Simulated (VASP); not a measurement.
GdBi: relaxation of cell and atoms with PBEsol

Crystal: GdBi.

```
Gd Bi
1.0
     0.00000    3.19415    3.19415
     3.19415    0.00000    3.19415
     3.19415    3.19415    0.00000
Gd Bi
1 1
Direct
  0.00000 0.00000 0.00000
  0.50000 0.50000 0.50000
```

| Quantity | Value |
| --- | --- |
| Program | VASP 6.6.1 |
| Task | relaxation of cell and atoms |
| Functional | PBEsol |
| Potentials or basis | VASP PAW PBE potentials, release 64 (Gd, Bi_d) |
| Cutoff | 600 eV |
| k mesh | 9 × 9 × 9 |
| Occupations | fermi-dirac, width 0.1 eV |
| Spin | collinear spin, ferromagnetic start |
| Starting moments | [4.9, 0.0] μB |
| Dipole correction | no |
| Further INCAR settings | ALGO = Normal; EDIFF = 1e-07; IBRION = 2; EDIFFG = -0.005; NSW = 80; ISIF = 3 |

```json
{"Relaxed volume": "31.25 Å³/atom", "Relaxed cell": "a = 4.454 Å, b = 4.454 Å, c = 4.454 Å, α = 60.00°, β = 60.00°, γ = 60.00°", "Space group after relaxing (to 0.1 Å)": "Fm-3m (No. 225)", "Energy gained by relaxing": "9.1 meV/atom", "Ionic steps": "3", "Pressure after relaxing": "0.0 GPa", "Net moment": "6.95 μB per cell", "Site moments": "Gd +6.76; Bi -0.05 μB", "Valence electrons inside the program's atomic spheres": "Gd 15.17; Bi 13.07"}
```

Step by step:
```tsv
step	energy change (eV)	largest force (eV/Å)	pressure (GPa)	volume (Å³)
1	0.0000	0.0000	-2.09	65.18
2	-0.0138	0.0000	1.16	61.24
3	-0.0182	0.0000	0.02	62.49
```

Final structure:
```xyz
2
Lattice="0.0000 3.1497 3.1497 3.1497 0.0000 3.1497 3.1497 3.1497 0.0000" Properties=species:S:1:pos:R:3 pbc="T T T"
Gd    0.0000    0.0000    0.0000
Bi    3.1497    3.1497    3.1497
```

Levels at points of the mesh, in eV from the Fermi level:
Spin up:
```csv
k point,band 16,band 17,band 18,band 19,band 20,band 21,band 22
"(0.00, 0.00, 0.00)",-4.57,-4.57,1.02,1.02,1.02,1.17,1.17
```
Spin down:
```csv
k point,band 9,band 10,band 11,band 12,band 13,band 14,band 15,band 16,band 17,band 18
"(0.00, 0.00, 0.00)",-20.35,-11.10,-0.06,-0.06,-0.06,0.50,0.65,0.65,0.65,1.61
```

It took 12 min on 1 thread of Intel(R) Xeon(R) Platinum 8259CL CPU @ 2.50GHz (Skylake/Cascade Lake), on a shared host, peak memory 0.33 GiB.

Caveat: the PAW data sets were made with another functional, which shifts forces and pressure a little; spin-orbit coupling is left out, which moves the levels of the heavy elements; semilocal functionals describe open f shells poorly, which spoils levels, moments and volumes. The state reached can hang on the start; a lower one may exist.
